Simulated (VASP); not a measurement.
# MgRh (P4mm) in VASP: notebook

The runs below take MgRh through single point, with r2SCAN.

Program: VASP 6.6.1. These are calculated values, not measurements. Logs are shortened: lines on timing, memory, paths and dates and some standing lists are left out, and cuts for length are marked.

## 1. The cell of the first run

It takes space group P4mm (No. 99, tetragonal). Conventional cell: a = 3.099 Å, b = 3.099 Å, c = 3.099 Å, α = 90.00°, β = 90.00°, γ = 90.00°. Within 3.2 Å of Mg (site symmetry 4mm) lie 8 Rh at 2.43 to 3.00 Å and 6 Mg at 3.10 Å. Within 3.2 Å of Rh (site symmetry 4mm) lie 8 Mg at 2.43 to 3.00 Å and 6 Rh at 3.10 Å.

## 2. Single point, r2SCAN (all Mg atoms moved -0.500 Å, as atom 1 along Cartesian [0 0 1])

POSCAR reads:

```
MgRh
1.0
    3.0992000000      0.0000000000      0.0000000000
    0.0000000000      3.0992000000      0.0000000000
    0.0000000000      0.0000000000      3.0992000000
Mg Rh
1 1
Direct
    0.0000000000      0.0000000000     -0.1613319566
    0.5000000000      0.5000000000      0.5000000000
```

INCAR.step1 reads:

```
SYSTEM = MgRh
PREC = Accurate ; ENCUT = 520
ISMEAR = 0 ; SIGMA = 0.15
LREAL = .FALSE. ; LASPH = .TRUE.
NELM = 100 ; NBANDS = 16
GGA = PE ; ALGO = Normal
EDIFF = 1E-4 ; LWAVE = .TRUE.
LCHARG = .FALSE.
```

INCAR.step2 reads:

```
SYSTEM = MgRh
PREC = Accurate ; ENCUT = 520
EDIFF = 1E-7 ; ISMEAR = 0
SIGMA = 0.15 ; LREAL = .FALSE.
LASPH = .TRUE. ; NELM = 100
ALGO = Normal ; ISIF = 2
LWAVE = .FALSE. ; LCHARG = .TRUE.
METAGGA = R2SCAN ; LMIXTAU = .TRUE.
LELF = .TRUE. ; LVHAR = .TRUE.
NBANDS = 16 ; ISTART = 1
```

KPOINTS reads:

```
regular mesh
0
G
  16 16 16
  0 0 0
```

Potentials or basis: VASP PAW PBE potentials, release 64 (Mg, Rh_pv).

Launch:

```console
$ cat potpaw_PBE.64/Mg/POTCAR potpaw_PBE.64/Rh_pv/POTCAR > POTCAR
$ cp INCAR.step1 INCAR
$ mpirun -np 1 vasp_std > vasp.out
$ cp INCAR.step2 INCAR
$ mpirun -np 1 vasp_std > vasp.out
```

OUTCAR:

```text
SYSTEM = MgRh
   PREC = Accurate
   ENCUT = 520
   EDIFF = 1E-7
   ISMEAR = 0
   LREAL = .FALSE.
   LASPH = .TRUE.
   NELM = 100
   ISIF = 2
   METAGGA = R2SCAN
   ISTART = 1

 ion  position               nearest neighbor table
   1  0.000  0.000  0.839-   2 2.43   2 2.43   2 2.43   2 2.43   2 3.00   2 3.00   2 3.00   2 3.00

   2  0.500  0.500  0.500-   1 2.43   1 2.43   1 2.43   1 2.43   1 3.00   1 3.00   1 3.00   1 3.00

  LATTYP: Found a simple cubic cell.
 ALAT       =     3.0992000000

  Lattice vectors:

 A1 = (   3.0992000000,   0.0000000000,   0.0000000000)
 A2 = (   0.0000000000,   3.0992000000,   0.0000000000)
 A3 = (   0.0000000000,   0.0000000000,   3.0992000000)

Analysis of symmetry for initial positions (statically):
=====================================================================
 Subroutine PRICEL returns:
 Original cell was already a primitive cell.

 Routine SETGRP: Setting up the symmetry group for a
 simple cubic supercell.

 Subroutine GETGRP returns: Found  8 space group operations
 (whereof  8 operations were pure point group operations)
 out of a pool of 48 trial point group operations.

The static configuration has the point symmetry C_4v.

Analysis of symmetry for dynamics (positions and initial velocities):
=====================================================================
 Subroutine PRICEL returns:
 Original cell was already a primitive cell.

 Routine SETGRP: Setting up the symmetry group for a
 simple cubic supercell.

 Subroutine GETGRP returns: Found  8 space group operations
 (whereof  8 operations were pure point group operations)
 out of a pool of 48 trial point group operations.

The dynamic configuration has the point symmetry C_4v.

 Subroutine INISYM returns: Found  8 space group operations
 (whereof  8 operations are pure point group operations),
 and found     1 'primitive' translations

----------------------------------------------------------------------------------------

                                     Primitive cell

  volume of cell :      29.7679

  direct lattice vectors                    reciprocal lattice vectors
     3.099200000  0.000000000  0.000000000     0.322663913  0.000000000  0.000000000
     0.000000000  3.099200000  0.000000000     0.000000000  0.322663913  0.000000000
     0.000000000  0.000000000  3.099200000     0.000000000  0.000000000  0.322663913

  length of vectors
     3.099200000  3.099200000  3.099200000     0.322663913  0.322663913  0.322663913

  position of ions in fractional coordinates (direct lattice)
     0.000000000  0.000000000  0.838668043
     0.500000000  0.500000000  0.500000000

  ion indices of the primitive-cell ions
   primitive index   ion index
                 1           1
                 2           2

----------------------------------------------------------------------------------------

 KPOINTS: regular mesh

Automatic generation of k-mesh.
 Grid dimensions read from file:
 generate k-points for:   16   16   16

 Generating k-lattice:

  Cartesian coordinates                     Fractional coordinates (reciprocal lattice)
     0.020166495  0.000000000  0.000000000     0.062500000  0.000000000  0.000000000
     0.000000000  0.020166495  0.000000000     0.000000000  0.062500000  0.000000000
     0.000000000  0.000000000  0.020166495     0.000000000  0.000000000  0.062500000

  Length of vectors
     0.020166495  0.020166495  0.020166495

  Shift w.r.t. Gamma in fractional coordinates (k-lattice)
     0.000000000  0.000000000  0.000000000

 Subroutine IBZKPT returns following result:
 ===========================================

 Found    405 irreducible k-points:

 Following reciprocal coordinates:
            Coordinates               Weight
  0.000000  0.000000  0.000000      1.000000
  0.062500  0.000000  0.000000      4.000000
  0.000000  0.000000  0.062500      2.000000
  0.125000  0.000000  0.000000      4.000000
  0.000000  0.000000  0.125000      2.000000
  0.187500  0.000000  0.000000      4.000000
[... 16 lines left out ...]
  0.187500  0.062500  0.000000      8.000000
  0.000000  0.187500  0.062500      8.000000
 [... further k-points ...]
   k-points           NKPTS =    405   k-points in BZ     NKDIM =    405   number of bands    NBANDS=     16
   number of dos      NEDOS =    301   number of ions     NIONS =      2
   total plane-waves  NPLWV =  13824
   dimension x,y,z NGX =    24 NGY =   24 NGZ =   24
   dimension x,y,z NGXF=    48 NGYF=   48 NGZF=   48
   ions per type =               1   1
   NGX,Y,Z   is equivalent  to a cutoff of  12.87, 12.87, 12.87 a.u.
   NGXF,Y,Z  is equivalent  to a cutoff of  25.75, 25.75, 25.75 a.u.
 SYSTEM =  MgRh
   PREC   = accura    normal or accurate (medium, high low for compatibility)
   ISTART =      1    job   : 0-new  1-cont  2-samecut
   ICHARG =      0    charge: 1-file 2-atom 10-const
   ISPIN  =      1    spin polarized calculation?
   LNONCOLLINEAR =      F non collinear calculations
   LSORBIT =      F    spin-orbit coupling
   LASPH  =      T    aspherical Exc in radial PAW
   ENCUT  =  520.0 eV  38.22 Ry    6.18 a.u.   5.76  5.76  5.76*2*pi/ulx,y,z
   NELM   =    100;   NELMIN=  2; NELMDL=  0     # of ELM steps
   EDIFF  = 0.1E-06   stopping-criterion for ELM
   LREAL  =      F    real-space projection
   EDIFFG = 0.1E-05   stopping-criterion for IOM
   NSW    =      0    number of steps for IOM
   IBRION =     -1    ionic relax: 0-MD 1-quasi-New 2-CG
   NFREE  =      0    steps in history (QN), initial steepest desc. (CG)
   ISIF   =      2    stress and relaxation
   ISYM   =      2    0-nonsym 1-usesym 2-fastsym
   POTIM  = 0.5000    time-step for ionic-motion
   TEBEG  =    0.0;   TEEND  =   0.0 temperature during run
   PSTRESS=    0.0 pullay stress
   NELECT =      17.0000    total number of electrons
   NUPDOWN=      -1.0000    fix difference up-down
   EMIN   =  10.00;   EMAX   =-10.00  energy-range for DOS
   EFERMI =   0.00;   METHOD = LEGACY
   ISMEAR =     0;   SIGMA  =   0.15  broadening in eV -4-tet -1-fermi 0-gaus
   EFERMI_NEDOS =   21; number of points for ismear=-14 and -15
   IALGO  =     38    algorithm
   IMIX   =      4    mixing-type and parameters
     AMIX     =   0.40;   BMIX     =  1.00
     AMIX_MAG =   1.60;   BMIX_MAG =  1.00
  volume/ion in A,a.u.               =      14.88       100.44
  Fermi-wavevector in a.u.,A,eV,Ry     =   1.358235  2.566692 25.100054  1.844802
  Thomas-Fermi vector in A             =   2.485085
   LORBIT       =      0    0 simple, 1 ext, 2 COOP (PROOUT), +10 PAW based schemes
   METAGGA = R2SCAN    functional components
   LHFCALC =     F    Hartree Fock is set to
   AEXX    =    0.0000 exact exchange contribution
   IVDW    =     0    specifies the selected vdW correction
   LEPSILON=     F    determine dielectric tensor
   LRPA    =     F    only Hartree local field effects (RPA)
 non-spin polarized calculation
 Gauss-broadening in eV      SIGMA  =   0.15
  energy-cutoff  :      520.00
  volume of cell :       29.77
 maximum number of plane-waves:       840
 NGX is ok and might be reduce to    24
   NGX = 11   NGY = 11   NGZ = 11

 number of electron      17.0000011 magnetization

 Free energy of the ion-electron system (eV)
  ---------------------------------------------------
  ext. energy  EPLUGINS =         0.00000000
  ---------------------------------------------------
  free energy    TOTEN  =       -28.57490592 eV

  energy without entropy =      -28.56412112  energy(sigma->0) =      -28.56951352

 E-fermi :   6.5851     XC(G=0): -12.4745

 val. band max:        6.5748681006   @ k =   0.1250   0.3750   0.3750
 cond. band min:       6.6018932598   @ k =   0.2500   0.4375   0.3750
 fundamental gap:      0.0270251592
 Fermi energy:         6.5851401051

 k-point     1 :       0.0000    0.0000    0.0000
  band No.  band energies     occupation
      1     -40.0019      2.00000
      2     -40.0019      2.00000
      3     -39.9208      2.00000
      4      -0.6224      2.00000
      5       3.3358      2.00000
      6       3.6209      2.00000
[... 8 lines left out ...]
     15      23.4640      0.00000
     16      26.6359      0.00000

 k-point     2 :       0.0625    0.0000    0.0000
  band No.  band energies     occupation
      1     -40.0060      2.00000
      2     -40.0017      2.00000
      3     -39.9205      2.00000
      4      -0.5482      2.00000
      5       3.3677      2.00000
      6       3.6419      2.00000
[... 8 lines left out ...]
     15      23.7097      0.00000
     16      26.5824      0.00000

 k-point     3 :       0.0000    0.0000    0.0625
  band No.  band energies     occupation
      1     -40.0016      2.00000
      2     -40.0016      2.00000
      3     -39.9247      2.00000
      4      -0.5518      2.00000
      5       3.3529      2.00000
      6       3.6548      2.00000
[... 8 lines left out ...]
     15      23.6496      0.00000
     16      26.6093      0.00000

 k-point     4 :       0.1250    0.0000    0.0000
  band No.  band energies     occupation
      1     -40.0176      2.00000
      2     -40.0009      2.00000
      3     -39.9195      2.00000
      4      -0.3293      2.00000
      5       3.4550      2.00000
      6       3.7058      2.00000
[... 8 lines left out ...]
     15      24.4514      0.00000
     16      26.2802      0.00000
[... 324 lines left out ...]
 k-point    22 :       0.0625    0.0000    0.1250
  band No.  band energies     occupation
      1     -40.0048      2.00000
      2     -40.0005      2.00000
      3     -39.9354      2.00000
      4      -0.2703      2.00000
      5       3.4335      2.00000
      6       3.7737      2.00000
[... 8 lines left out ...]
     15      24.3383      0.00000
     16      26.1185      0.00000

 k-point    23 :       0.1875    0.0625    0.0000
  band No.  band energies     occupation
      1     -40.0345      2.00000
      2     -40.0037      2.00000
      3     -39.9178      2.00000
      4       0.0958      2.00000
      5       3.6156      2.00000
      6       3.8287      2.00000
[... 8 lines left out ...]
     15      25.2511      0.00000
     16      25.8440      0.00000

 k-point    24 :       0.0000    0.1875    0.0625
  band No.  band energies     occupation
      1     -40.0345      2.00000
      2     -39.9994      2.00000
      3     -39.9219      2.00000
      4       0.0917      2.00000
      5       3.5887      2.00000
      6       3.8534      2.00000
[... 8 lines left out ...]
     15      25.1118      0.00000
     16      26.1291      0.00000

 [... further k-points ...]

------------------------ aborting loop because EDIFF is reached ----------------------------------------

  FORCE on cell =-STRESS in cart. coord.  units (eV):
  Direction    XX          YY          ZZ          XY          YZ          ZX
  --------------------------------------------------------------------------------------
  -------------------------------------------------------------------------------------
  Total        2.3932210      2.3932210      0.0118131      0.0000000      0.0000000      0.0000000
  in kB      128.8085164    128.8085164      0.6358095      0.0000000      0.0000000      0.0000000
  external PRESSURE =      86.0842808 kB  Pullay stress =       0.0000000 kB

 VOLUME and BASIS-vectors are now :
 -----------------------------------------------------------------------------
  energy-cutoff  :      520.00
  volume of cell :       29.77
      direct lattice vectors                 reciprocal lattice vectors
     3.099200000  0.000000000  0.000000000     0.322663913  0.000000000  0.000000000
     0.000000000  3.099200000  0.000000000     0.000000000  0.322663913  0.000000000
     0.000000000  0.000000000  3.099200000     0.000000000  0.000000000  0.322663913

 POSITION                                       TOTAL-FORCE (eV/Angst)
 -----------------------------------------------------------------------------------
      0.00000      0.00000      2.59920         0.000000      0.000000      2.606761
      1.54960      1.54960      1.54960         0.000000      0.000000     -2.606761
 -----------------------------------------------------------------------------------
    total drift:                                0.000000     -0.000000     -0.000180

  FREE ENERGIE OF THE ION-ELECTRON SYSTEM (eV)
  ---------------------------------------------------
  free  energy   TOTEN  =       -28.5749059170 eV

  energy  without entropy=      -28.5641211192  energy(sigma->0) =      -28.56951352
```

It took 7.8 min on 1 thread of Intel Xeon 8259CL, shared host; peak memory 0.32 GiB.

What came out:

```yaml
Free_energy: -28.5749 eV
Pressure: 8.6 GPa
Largest_force: 2.607 eV/Å
Band_gap_on_the_k_mesh: zero (an odd number of electrons rules out a gap without spin polarisation)
```

Forces on the atoms (eV/Å):
```
Mg   0.000  0.000  2.607
Rh   0.000  0.000 -2.607
```

Levels at points of the mesh, in eV from the Fermi level:
```
           k point  band 7  band 8  band 9  band 10  band 11  band 12
(0.00, 0.00, 0.00)   -0.55   -0.26   -0.26     8.54     9.02     9.02
(0.50, 0.00, 0.00)   -1.61   -1.36   -0.19     1.76    10.35    12.76
(0.00, 0.00, 0.50)   -1.32   -1.32   -0.42     2.01    10.27    12.43
(0.50, 0.50, 0.00)   -1.22    0.68    0.93     0.93     4.68     7.36
(0.00, 0.50, 0.50)   -1.18    0.70    0.92     1.07     5.00     7.50
(0.50, 0.50, 0.50)    0.75    0.81    4.69     4.69     5.20     6.92
```

Caveat: the cell differs from its parent crystal (all Mg atoms moved -0.500 Å, as atom 1 along Cartesian [0 0 1]); the cell stands under pressure; the PAW data sets were made with another functional, which shifts forces and pressure a little.

## 3. Single point, r2SCAN (all Mg atoms moved +0.375 Å, as atom 1 along Cartesian [0 0 1])

Edit POSCAR of step 2 so:

```diff
@@ -8,3 +8,3 @@
 Direct
-    0.0000000000      0.0000000000     -0.1613319566
+    0.0000000000      0.0000000000      0.1209989675
     0.5000000000      0.5000000000      0.5000000000
```

INCAR.step1 reads:

```
SYSTEM = MgRh
ALGO = Normal
EDIFF = 1E-4
ENCUT = 520
GGA = PE
ISMEAR = 0
LASPH = .True.
LCHARG = .False.
LREAL = .False.
LWAVE = .True.
NBANDS = 16
NELM = 60
PREC = Accurate
SIGMA = 0.15
```

INCAR.step2 reads:

```
SYSTEM = MgRh
ALGO = Normal
EDIFF = 1E-6
ENCUT = 520
ISIF = 2
ISMEAR = 0
ISTART = 1
LASPH = .True.
LCHARG = .False.
LMIXTAU = .True.
LREAL = .False.
LWAVE = .False.
METAGGA = R2SCAN
NBANDS = 16
NELM = 60
PREC = Accurate
SIGMA = 0.15
```

KPOINTS reads:

```
k-points
0
Gamma
  16 16 16
  0 0 0
```

Potentials or basis: VASP PAW PBE potentials, release 64 (Mg, Rh_pv).

Launch:

```console
$ cat potpaw_PBE.64/Mg/POTCAR potpaw_PBE.64/Rh_pv/POTCAR > POTCAR
$ cp INCAR.step1 INCAR
$ mpirun -np 1 vasp_std > vasp.out
$ cp INCAR.step2 INCAR
$ mpirun -np 1 vasp_std > vasp.out
```

It took 6.9 min on 1 thread of Intel Xeon 8259CL, shared host; peak memory 0.32 GiB.

Results (log left out):

```yaml
Free_energy: -28.8658 eV
Pressure: 4.5 GPa
Largest_force: 2.033 eV/Å
Band_gap_on_the_k_mesh: zero (an odd number of electrons rules out a gap without spin polarisation)
```

Forces on the atoms (eV/Å):
```
Mg   0.000  0.000 -2.033
Rh   0.000  0.000  2.033
```

Stress tensor (GPa, compression positive):
```
 6.87  0.00  0.00
 0.00  6.87  0.00
 0.00  0.00 -0.17
```

Levels at points of the mesh, in eV from the Fermi level:
| k point | band 7 | band 8 | band 9 | band 10 | band 11 | band 12 |
| --- | --- | --- | --- | --- | --- | --- |
| (0.00, 0.00, 0.00) | -0.44 | -0.27 | -0.27 | 8.65 | 8.96 | 8.96 |
| (0.50, 0.00, 0.00) | -1.51 | -1.36 | -0.17 | 1.80 | 10.05 | 12.62 |
| (0.00, 0.00, 0.50) | -1.34 | -1.34 | -0.30 | 1.94 | 10.02 | 12.42 |
| (0.50, 0.50, 0.00) | -1.22 | 0.73 | 0.85 | 0.85 | 4.75 | 7.55 |
| (0.00, 0.50, 0.50) | -1.20 | 0.73 | 0.83 | 0.93 | 4.94 | 7.65 |
| (0.50, 0.50, 0.50) | 0.79 | 0.83 | 4.74 | 4.74 | 5.03 | 7.34 |

Caveat: the cell differs from its parent crystal (all Mg atoms moved +0.375 Å, as atom 1 along Cartesian [0 0 1]); the cell stands under pressure; the PAW data sets were made with another functional, which shifts forces and pressure a little.
